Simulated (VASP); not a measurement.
# Zr2AlC (P6_3/mmc) in VASP: further runs

Aim: see how the results for Zr2AlC move with the level of theory and the settings. Levels: PBEsol+D3(BJ), LDA. Tasks: single point, relaxation of cell and atoms.

Everything below comes from runs of VASP 6.6.1. Logs are shortened: lines on timing, memory, paths and dates and some standing lists are left out, and cuts for length are marked.

### 1 Starting point

The structure is hexagonal, space group P6_3/mmc (No. 194). The conventional cell has a = 3.258 Å, b = 3.258 Å, c = 14.366 Å, α = 90.00°, β = 90.00°, γ = 120.00°. Around Zr (site symmetry 3m) lie 3 C at 2.26 Å. Around Al (site symmetry -6m2) lie 6 Zr at 3.00 Å and 6 Al at 3.26 Å. C (site symmetry -3m) has 6 Zr at 2.26 Å as nearest neighbours.

The cell comes from a database or a generator and needn't be the stable form of this composition.

### 2 Single point, PBEsol+D3(BJ)

INCAR reads:

```
ALGO = Normal ; EDIFF = 1E-7
ENCUT = 520 ; GGA = PS
ISIF = 2 ; ISMEAR = -1
IVDW = 12 ; LASPH = True
LCHARG = False ; LREAL = False
LWAVE = False ; NBANDS = 41
NELM = 100 ; PREC = Accurate
SIGMA = 0.1
```

KPOINTS reads:

```
k-points
0
Gamma
  9 9 2
```

POSCAR reads:

```
Zr2AlC
1.0
    3.2578554010      0.0000000000      0.0000000000
   -1.6289277005      2.8213855391      0.0000000000
    0.0000000000      0.0000000000     14.3659607942
Zr Al C
4 2 2
Direct
    0.3333333333      0.6666666667      0.0874092627
    0.6666666667      0.3333333333      0.5874092627
    0.6666666667      0.3333333333      0.9125907373
    0.3333333333      0.6666666667      0.4125907373
    0.3333333333      0.6666666667      0.7500000000
    0.6666666667      0.3333333333      0.2500000000
    0.0000000000      0.0000000000      0.0000000000
    0.0000000000      0.0000000000      0.5000000000
```

Potentials or basis: VASP PAW PBE potentials, release 64 (Zr_sv, Al, C).

Run with:

```sh
$ cat potpaw_PBE.64/Zr_sv/POTCAR potpaw_PBE.64/Al/POTCAR potpaw_PBE.64/C/POTCAR > POTCAR
$ mpirun -np 1 vasp_std > vasp.out
```

OUTCAR:

```text
EDIFF = 1E-7
   ENCUT = 520
   GGA = PS
   ISIF = 2
   ISMEAR = -1
   IVDW = 12
   LASPH = True
   LREAL = False
   NELM = 100
   PREC = Accurate
 IVDW          = 12

 ion  position               nearest neighbor table
   1  0.333  0.667  0.087-   7 2.26   7 2.26   7 2.26   6 3.00   6 3.00   6 3.00   3 3.14   3 3.14
                             3 3.14
   2  0.667  0.333  0.587-   8 2.26   8 2.26   8 2.26   5 3.00   5 3.00   5 3.00   4 3.14   4 3.14
                             4 3.14
   3  0.667  0.333  0.913-   7 2.26   7 2.26   7 2.26   5 3.00   5 3.00   5 3.00   1 3.14   1 3.14
                             1 3.14
   4  0.333  0.667  0.413-   8 2.26   8 2.26   8 2.26   6 3.00   6 3.00   6 3.00   2 3.14   2 3.14
                             2 3.14
   5  0.333  0.667  0.750-   2 3.00   3 3.00   2 3.00   3 3.00   2 3.00   3 3.00
   6  0.667  0.333  0.250-   1 3.00   4 3.00   1 3.00   4 3.00   1 3.00   4 3.00
   7  0.000  0.000  0.000-   1 2.26   3 2.26   1 2.26   3 2.26   3 2.26   1 2.26
   8  0.000  0.000  0.500-   2 2.26   4 2.26   4 2.26   2 2.26   2 2.26   4 2.26

  LATTYP: Found a hexagonal cell.
 ALAT       =     3.2578554010
 C/A-ratio  =     4.4096373307

  Lattice vectors:

 A1 = (   3.2578554010,   0.0000000000,   0.0000000000)
 A2 = (  -1.6289277005,   2.8213855391,   0.0000000000)
 A3 = (   0.0000000000,   0.0000000000,  14.3659607942)

Analysis of symmetry for initial positions (statically):
=====================================================================
 Subroutine PRICEL returns:
 Original cell was already a primitive cell.

 Routine SETGRP: Setting up the symmetry group for a
 hexagonal supercell.

 Subroutine GETGRP returns: Found 24 space group operations
 (whereof 12 operations were pure point group operations)
 out of a pool of 24 trial point group operations.

The static configuration has the point symmetry D_3d.
 The point group associated with its full space group is D_6h.

Analysis of symmetry for dynamics (positions and initial velocities):
=====================================================================
 Subroutine PRICEL returns:
 Original cell was already a primitive cell.

 Routine SETGRP: Setting up the symmetry group for a
 hexagonal supercell.

 Subroutine GETGRP returns: Found 24 space group operations
 (whereof 12 operations were pure point group operations)
 out of a pool of 24 trial point group operations.

The dynamic configuration has the point symmetry D_3d.
 The point group associated with its full space group is D_6h.

 Subroutine INISYM returns: Found 24 space group operations
 (whereof 12 operations are pure point group operations),
 and found     1 'primitive' translations

----------------------------------------------------------------------------------------

                                     Primitive cell

  volume of cell :     132.0471

  direct lattice vectors                    reciprocal lattice vectors
     3.257855401  0.000000000  0.000000000     0.306950394  0.177217893  0.000000000
    -1.628927701  2.821385539  0.000000000     0.000000000  0.354435786  0.000000000
     0.000000000  0.000000000 14.365960794     0.000000000  0.000000000  0.069608989

  length of vectors
     3.257855401  3.257855401 14.365960794     0.354435786  0.354435786  0.069608989

  position of ions in fractional coordinates (direct lattice)
     0.333333333  0.666666667  0.087409263
     0.666666667  0.333333333  0.587409263
     0.666666667  0.333333333  0.912590737
     0.333333333  0.666666667  0.412590737
     0.333333333  0.666666667  0.750000000
     0.666666667  0.333333333  0.250000000
     0.000000000  0.000000000  0.000000000
     0.000000000  0.000000000  0.500000000

  ion indices of the primitive-cell ions
   primitive index   ion index
                 1           1
                 2           2
                 3           3
                 4           4
                 5           5
                 6           6
                 7           7
                 8           8

----------------------------------------------------------------------------------------

 KPOINTS: k-points

Automatic generation of k-mesh.
 Grid dimensions read from file:
 generate k-points for:    9    9    2

 Generating k-lattice:

  Cartesian coordinates                     Fractional coordinates (reciprocal lattice)
     0.034105599  0.019690877  0.000000000     0.111111111  0.000000000  0.000000000
     0.000000000  0.039381754  0.000000000     0.000000000  0.111111111  0.000000000
     0.000000000  0.000000000  0.034804494     0.000000000  0.000000000  0.500000000

  Length of vectors
     0.039381754  0.039381754  0.034804494

  Shift w.r.t. Gamma in fractional coordinates (k-lattice)
     0.000000000  0.000000000  0.000000000

 Subroutine IBZKPT returns following result:
 ===========================================

 Found     24 irreducible k-points:

 Following reciprocal coordinates:
            Coordinates               Weight
  0.000000  0.000000  0.000000      1.000000
  0.111111  0.000000  0.000000      6.000000
  0.222222 -0.000000  0.000000      6.000000
  0.333333  0.000000  0.000000      6.000000
  0.444444 -0.000000  0.000000      6.000000
  0.111111  0.111111  0.000000      6.000000
[... 16 lines left out ...]
  0.333333  0.222222  0.500000     12.000000
  0.333333  0.333333  0.500000      2.000000
   k-points           NKPTS =     24   k-points in BZ     NKDIM =     24   number of bands    NBANDS=     41
   number of dos      NEDOS =    301   number of ions     NIONS =      8
   total plane-waves  NPLWV =  62208
   dimension x,y,z NGX =    24 NGY =   24 NGZ =  108
   dimension x,y,z NGXF=    48 NGYF=   48 NGZF=  216
   ions per type =               4   2   2
   NGX,Y,Z   is equivalent  to a cutoff of  12.25, 12.25, 12.50 a.u.
   NGXF,Y,Z  is equivalent  to a cutoff of  24.49, 24.49, 25.00 a.u.
 SYSTEM =  unknown system
   PREC   = accura    normal or accurate (medium, high low for compatibility)
   ISTART =      0    job   : 0-new  1-cont  2-samecut
   ICHARG =      2    charge: 1-file 2-atom 10-const
   ISPIN  =      1    spin polarized calculation?
   LNONCOLLINEAR =      F non collinear calculations
   LSORBIT =      F    spin-orbit coupling
   LASPH  =      T    aspherical Exc in radial PAW
   ENCUT  =  520.0 eV  38.22 Ry    6.18 a.u.   6.06  6.06 26.71*2*pi/ulx,y,z
   NELM   =    100;   NELMIN=  2; NELMDL= -5     # of ELM steps
   EDIFF  = 0.1E-06   stopping-criterion for ELM
   LREAL  =      F    real-space projection
   EDIFFG = 0.1E-05   stopping-criterion for IOM
   NSW    =      0    number of steps for IOM
   IBRION =     -1    ionic relax: 0-MD 1-quasi-New 2-CG
   NFREE  =      0    steps in history (QN), initial steepest desc. (CG)
   ISIF   =      2    stress and relaxation
   ISYM   =      2    0-nonsym 1-usesym 2-fastsym
   POTIM  = 0.5000    time-step for ionic-motion
   TEBEG  =    0.0;   TEEND  =   0.0 temperature during run
   PSTRESS=    0.0 pullay stress
   NELECT =      62.0000    total number of electrons
   NUPDOWN=      -1.0000    fix difference up-down
   EMIN   =  10.00;   EMAX   =-10.00  energy-range for DOS
   EFERMI =   0.00;   METHOD = LEGACY
   ISMEAR =    -1;   SIGMA  =   0.10  broadening in eV -4-tet -1-fermi 0-gaus
   EFERMI_NEDOS =   21; number of points for ismear=-14 and -15
   IALGO  =     38    algorithm
   IMIX   =      4    mixing-type and parameters
     AMIX     =   0.40;   BMIX     =  1.00
     AMIX_MAG =   1.60;   BMIX_MAG =  1.00
  volume/ion in A,a.u.               =      16.51       111.39
  Fermi-wavevector in a.u.,A,eV,Ry     =   1.272416  2.404517 22.028407  1.619042
  Thomas-Fermi vector in A             =   2.405296
   LORBIT       =      0    0 simple, 1 ext, 2 COOP (PROOUT), +10 PAW based schemes
   GGA     = PS    functional components
   LHFCALC =     F    Hartree Fock is set to
   AEXX    =    0.0000 exact exchange contribution
   IVDW    =    12    specifies the selected vdW correction
   LEPSILON=     F    determine dielectric tensor
   LRPA    =     F    only Hartree local field effects (RPA)
 non-spin polarized calculation
  energy-cutoff  :      520.00
  volume of cell :      132.05
 maximum number of plane-waves:      3618
   NGX = 13   NGY = 13   NGZ = 53

 number of electron      62.0000000 magnetization

 Free energy of the ion-electron system (eV)
  ---------------------------------------------------
  ext. energy  EPLUGINS =         0.00000000
  ---------------------------------------------------
  free energy    TOTEN  =       -69.43481760 eV

  energy without entropy =      -69.32756710  energy(sigma->0) =      -69.38119235

 E-fermi :   8.4305     XC(G=0): -11.3098

 val. band max:        8.3955943688   @ k =   0.3333   0.3333   0.0000
 cond. band min:       8.4393114104   @ k =   0.1111   0.1111   0.5000
 fundamental gap:      0.0437170415
 Fermi energy:         8.4304813660

 k-point     1 :       0.0000    0.0000    0.0000
  band No.  band energies     occupation
      1     -39.5645      2.00000
      2     -39.5644      2.00000
      3     -39.4617      2.00000
      4     -39.4615      2.00000
      5     -18.1475      2.00000
      6     -18.1385      2.00000
[... 33 lines left out ...]
     40      12.3412      0.00000
     41      12.5217      0.00000

 k-point     2 :       0.1111    0.0000    0.0000
  band No.  band energies     occupation
      1     -39.5520      2.00000
      2     -39.5518      2.00000
      3     -39.4545      2.00000
      4     -39.4543      2.00000
      5     -18.1234      2.00000
      6     -18.1151      2.00000
[... 957 lines left out ...]
     40      12.4869      0.00000
     41      12.6957      0.00000

 k-point    24 :       0.3333    0.3333    0.5000
  band No.  band energies     occupation
      1     -39.4171      2.00000
      2     -39.4171      2.00000
      3     -39.4170      2.00000
      4     -39.4170      2.00000
      5     -17.9673      2.00000
      6     -17.9673      2.00000
[... 33 lines left out ...]
     40      11.9392      0.00000
     41      12.3865      0.00000

------------------------ aborting loop because EDIFF is reached ----------------------------------------

 Edisp (eV)   -3.32424

 E8    (eV) :    -2.3423

  FORCE on cell =-STRESS in cart. coord.  units (eV):
  Direction    XX          YY          ZZ          XY          YZ          ZX
  --------------------------------------------------------------------------------------
  -------------------------------------------------------------------------------------
  Total       0.17923     0.17923     0.20938     0.00000     0.00000     0.00000
  in kB       2.17466     2.17466     2.54043     0.00000     0.00000     0.00000
  external pressure =        2.30 kB  Pullay stress =        0.00 kB

 VOLUME and BASIS-vectors are now :
 -----------------------------------------------------------------------------
  energy-cutoff  :      520.00
  volume of cell :      132.05
      direct lattice vectors                 reciprocal lattice vectors
     3.257855401  0.000000000  0.000000000     0.306950394  0.177217893  0.000000000
    -1.628927701  2.821385539  0.000000000     0.000000000  0.354435786  0.000000000
     0.000000000  0.000000000 14.365960794     0.000000000  0.000000000  0.069608989

 POSITION                                       TOTAL-FORCE (eV/Angst)
 -----------------------------------------------------------------------------------
     -0.00000      1.88092      1.25572         0.000000      0.000000      0.024901
      1.62893      0.94046      8.43870         0.000000     -0.000000      0.024901
      1.62893      0.94046     13.11024        -0.000000     -0.000000     -0.024901
     -0.00000      1.88092      5.92726         0.000000      0.000000     -0.024901
     -0.00000      1.88092     10.77447        -0.000000      0.000000     -0.000000
      1.62893      0.94046      3.59149        -0.000000     -0.000000     -0.000000
      0.00000      0.00000      0.00000        -0.000000     -0.000000     -0.000000
      0.00000      0.00000      7.18298        -0.000000     -0.000000     -0.000000
 -----------------------------------------------------------------------------------
    total drift:                               -0.000001      0.000000     -0.000000

  FREE ENERGIE OF THE ION-ELECTRON SYSTEM (eV)
  ---------------------------------------------------
  free  energy   TOTEN  =       -72.7590620745 eV

  energy  without entropy=      -72.6518115832  energy(sigma->0) =      -72.70543683
```

Wall time 2.1 min (1 thread of Intel Xeon Platinum 8488C (Sapphire Rapids), shared host); peak memory 0.29 GiB.

What came out:

```yaml
Free_energy: -72.7591 eV
Pressure: 0.2 GPa
Largest_force: 0.025 eV/Å
Band_gap_on_the_k_mesh: none (metal or under the smearing width)
Dispersion_energy_per_atom: -0.416 eV
```

Forces on the atoms (eV/Å):
```
Zr   0.000  0.000  0.025
Zr   0.000  0.000  0.025
Zr   0.000  0.000 -0.025
Zr   0.000  0.000 -0.025
Al   0.000  0.000  0.000
Al   0.000  0.000  0.000
C    0.000  0.000  0.000
C    0.000  0.000  0.000
```

Caveat: the PAW data sets were made with another functional, which shifts forces and pressure a little; pairwise dispersion overbinds metals, which lowers pressure and volume.

[end of part 1 of 2]
